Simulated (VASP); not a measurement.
# HfO2: band edges, masses and strain, part 3 of 3

Wanted: where the band edges of HfO2 lie, how heavy the carriers are and how strain moves the gap. The start is a cell from a database of measured crystal structures.

VASP 6.6.1, plane waves and PAW; the level of theory is named at each step.

So far, least gap on mesh and path (eV): step 3 (bands on a dense mesh) 3.52; step 8 (bands on the mesh of the strain series) 3.52; step 10 (bands of the strained cell, strain hydrostatic -0.5 %) 3.56; step 12 (bands of the strained cell, strain hydrostatic 0.5 %) 3.48; step 14 (bands of the strained cell, strain along x -0.5 %) 3.50.

**18. Orbitals for bands with HSE06**

This step: PBE; plane waves and PAW (Hf_pv, O) (VASP 6.6.1).

The hybrid starts from PBE orbitals, which saves many expensive cycles.

File INCAR:

```
SYSTEM = HfO2
PREC = Accurate
ENCUT = 520
EDIFF = 1E-05
NELM = 100
ISMEAR = 0
SIGMA = 0.02
LREAL = .FALSE.
ALGO = Normal
GGA = PE
NBANDS = 17
LORBIT = 11
LWAVE = .TRUE.
LCHARG = .FALSE.
KPAR = 4
```

File POSCAR:

```
HfO2
1.0
    0.0000000000      2.5575000000      2.5575000000
    2.5575000000      0.0000000000      2.5575000000
    2.5575000000      2.5575000000      0.0000000000
Hf O
1 2
Direct
    0.0000000000      0.0000000000      0.0000000000
    0.2500000000      0.2500000000      0.2500000000
    0.7500000000      0.7500000000      0.7500000000
```

File KPOINTS:

```
Automatic mesh
0
Gamma
6 6 6
0 0 0
```

PAW data sets: Hf_pv and O (LDA family, release 64).

On the command line:

```bash
> mpirun -np 4 vasp_std
```

Run time: 2.4 s. Hardware: 4 MPI ranks of Intel Xeon 6975P-C (Granite Rapids), shared host; peak memory 0.57 GiB; 7.2 s of CPU time.

The PAW data sets were made with LDA, a small mismatch for this functional.

A gap read on the k-mesh alone can miss the band edges.

Numbers from this step:

```yaml
bands: 17
irreducible_k_points: 16
symmetry_operations: 48
free_energy_toten: -30.21 eV
fermi_energy: 4.411 eV
pressure: -6.324 GPa
valence_top_at_k: 0.5, 0.5, 0
least_direct_gap_at_k: 0.5, 0.5, 0
gap_on_the_k_mesh: 3.727 eV
least_direct_gap_on_the_k_mesh: 3.727 eV
```

At this level the gap is 3.73 eV on the k-mesh of the self-consistent run, which can miss the band edges.

**19. Bands with HSE06**

This step: HSE06; plane waves and PAW (Hf_pv, O) (VASP 6.6.1).

A quarter of screened exact exchange corrects much of the semilocal gap error; its cost forces a coarser mesh.

File INCAR:

```
SYSTEM = HfO2
PREC = Accurate
ENCUT = 520
EDIFF = 1E-06
NELM = 100
ISMEAR = 0
SIGMA = 0.02
LREAL = .FALSE.
ALGO = Normal
LHFCALC = .TRUE.
AEXX = 0.25
GGA = PE
HFSCREEN = 0.2
LASPH = .TRUE.
NBANDS = 17
PRECFOCK = Fast
LORBIT = 11
LWAVE = .FALSE.
LCHARG = .FALSE.
KPAR = 4
ISIF = 2
```

POSCAR is that of step 18.

KPOINTS is that of step 18.

File KPOINTS_OPT:

```
Line mode
8
Line-mode
Reciprocal
  0.00000000   0.00000000   0.00000000 GAMMA
  0.50000000   0.00000000   0.50000000 X

  0.50000000   0.00000000   0.50000000 X
  0.50000000   0.25000000   0.75000000 W

  0.50000000   0.25000000   0.75000000 W
  0.37500000   0.37500000   0.75000000 K

  0.37500000   0.37500000   0.75000000 K
  0.00000000   0.00000000   0.00000000 GAMMA

  0.00000000   0.00000000   0.00000000 GAMMA
  0.50000000   0.50000000   0.50000000 L

  0.50000000   0.50000000   0.50000000 L
  0.62500000   0.25000000   0.62500000 U

  0.62500000   0.25000000   0.62500000 U
  0.50000000   0.25000000   0.75000000 W

  0.50000000   0.25000000   0.75000000 W
  0.50000000   0.50000000   0.50000000 L

  0.50000000   0.50000000   0.50000000 L
  0.37500000   0.37500000   0.75000000 K

  0.62500000   0.25000000   0.62500000 U
  0.50000000   0.00000000   0.50000000 X
```

The WAVECAR or CHGCAR of an earlier step is read.

On the command line:

```bash
> mpirun -np 4 vasp_std
```

It took 9.1 min on 4 MPI ranks; peak memory 1.2 GiB; 36 min of CPU time.

This step gave:

```
SCF cycles                        : 9
free energy (TOTEN)               : -36.27 eV
Fermi energy                      : 3.325 eV
pressure                          : -13.67 GPa
least gap on mesh and path        : 5.281 eV
least direct gap on mesh and path : 5.281 eV
valence top at k                  : 0.5, 0, 0.5
```

Electronic bands along the path, in eV, zero at the valence-band top; v1 is the highest filled band, c1 the lowest empty one:

```
          point     v4     v3     v2     v1    c1    c2    c3     c4
              Γ  -5.61  -0.66  -0.66  -0.66  5.41  5.41  7.20  12.02
0.43 of the way  -3.78  -3.58  -0.68  -0.68  5.99  6.02  9.20  10.55
              X  -3.73  -1.60  -1.60   0.00  5.28  7.11  8.04   9.64
0.57 of the way  -3.37  -2.04  -1.51  -0.13  5.82  7.00  8.17   9.06
              W  -2.73  -2.73  -1.45  -0.22  6.34  6.74  8.50   8.50
0.57 of the way  -3.26  -2.41  -1.41  -0.31  5.99  6.93  8.36   8.87
              K  -3.57  -2.34  -1.40  -0.35  5.82  7.02  8.35   8.98
0.57 of the way  -3.87  -2.60  -2.02  -0.63  5.89  6.40  8.63  10.25
              Γ  -5.61  -0.66  -0.66  -0.66  5.41  5.41  7.20  12.02
0.43 of the way  -4.49  -1.81  -1.31  -1.31  6.02  6.02  8.44  10.69
              L  -3.26  -2.89  -1.99  -1.99  6.15  6.15  8.41  10.62
0.43 of the way  -4.05  -2.19  -1.99  -1.45  6.07  6.46  8.40   9.93
              U  -3.57  -2.34  -1.40  -0.35  5.82  7.02  8.35   8.98
0.43 of the way  -3.26  -2.41  -1.41  -0.31  5.99  6.93  8.36   8.87
              W  -2.73  -2.73  -1.45  -0.22  6.34  6.74  8.50   8.50
0.43 of the way  -3.53  -2.46  -1.31  -1.14  6.13  6.62  8.44   9.37
              L  -3.26  -2.89  -1.99  -1.99  6.15  6.15  8.41  10.62
0.43 of the way  -4.05  -2.19  -1.99  -1.45  6.07  6.46  8.40   9.93
              K  -3.57  -2.34  -1.40  -0.35  5.82  7.02  8.35   8.98
      jump to U  -3.57  -2.34  -1.40  -0.35  5.82  7.02  8.35   8.98
0.43 of the way  -3.68  -1.86  -1.52  -0.09  5.55  7.08  8.12   9.30
              X  -3.73  -1.60  -1.60   0.00  5.28  7.11  8.04   9.64
```

Of the projections kept (Hf, O), the largest for each band there; the rest of the weight can lie on other orbitals:

```
point      v4      v3      v2      v1       c1       c2       c3       c4
    Γ  O 0.66  O 0.94  O 0.94  O 0.94  Hf 1.00  Hf 1.00  Hf 0.53  Hf 0.71
    X  O 0.78  O 0.77  O 0.77  O 1.00  Hf 0.85  Hf 1.00  Hf 0.87  Hf 0.82
    W  O 0.78  O 0.78  O 0.76  O 1.00  Hf 0.75  Hf 0.98  Hf 0.87  Hf 0.87
    K  O 0.77  O 0.75  O 0.81  O 0.97  Hf 0.82  Hf 0.95  Hf 0.86  Hf 0.85
    Γ  O 0.66  O 0.94  O 0.94  O 0.94  Hf 1.00  Hf 1.00  Hf 0.53  Hf 0.71
    L  O 0.80  O 0.86  O 0.85  O 0.85  Hf 0.98  Hf 0.98  Hf 0.91   O 0.76
```

At this level the gap is 5.28 eV.

The path shows a direct gap of 5.28 eV (valence top at X, conduction bottom at X).

**20. Results**

```yaml
gap_lda: 3.52 eV
gap_with_spin_orbit_coupling: 3.51 eV
gap_hse06_without_spin_orbit_coupling: 5.28 eV
electron_masses_over_edge_bands_and_x_y_z_with_spin_orbit_coupling: 0.72 to 1.2 electron masses
hole_masses_over_edge_bands_and_x_y_z_with_spin_orbit_coupling: 0.28 to 3.1 electron masses
mean_electronic_dielectric_constant: 5.39
```

What this shows: In this Fm-3m structure, which need not be the stable phase, the LDA gap is 3.52 eV and direct. Spin-orbit coupling changes the gap by -0.02 eV. HSE06, on a coarser mesh, gives 5.28 eV, 1.76 eV more. The two step lengths give masses within 0 % of each other, so the edges are near parabolic along x, y and z; other directions were not tested. Stretching all axes by 0.5 % moves the gap by -39 meV. Where a small direct gap sets a mass, a semilocal functional that makes the gap too small makes the mass too light; phonons, excitons and temperature are left out.

[Lines on the potential files, build, host, timing and source positions are cut from VASP's logs without a mark.]

[Logs are printed without paths, hosts, clocks, repeated set-up lines and the standing remarks that a program may print on its own settings, such as how far it seeks lower states.]

[Hosts, paths, dates, database ids (printed as entryN), source tags and the programs' standing remarks are cut or masked in the printed files.]

[In band tables of VASP the shares of atoms and orbitals are scaled to a sum of 1 inside the atoms' spheres.]
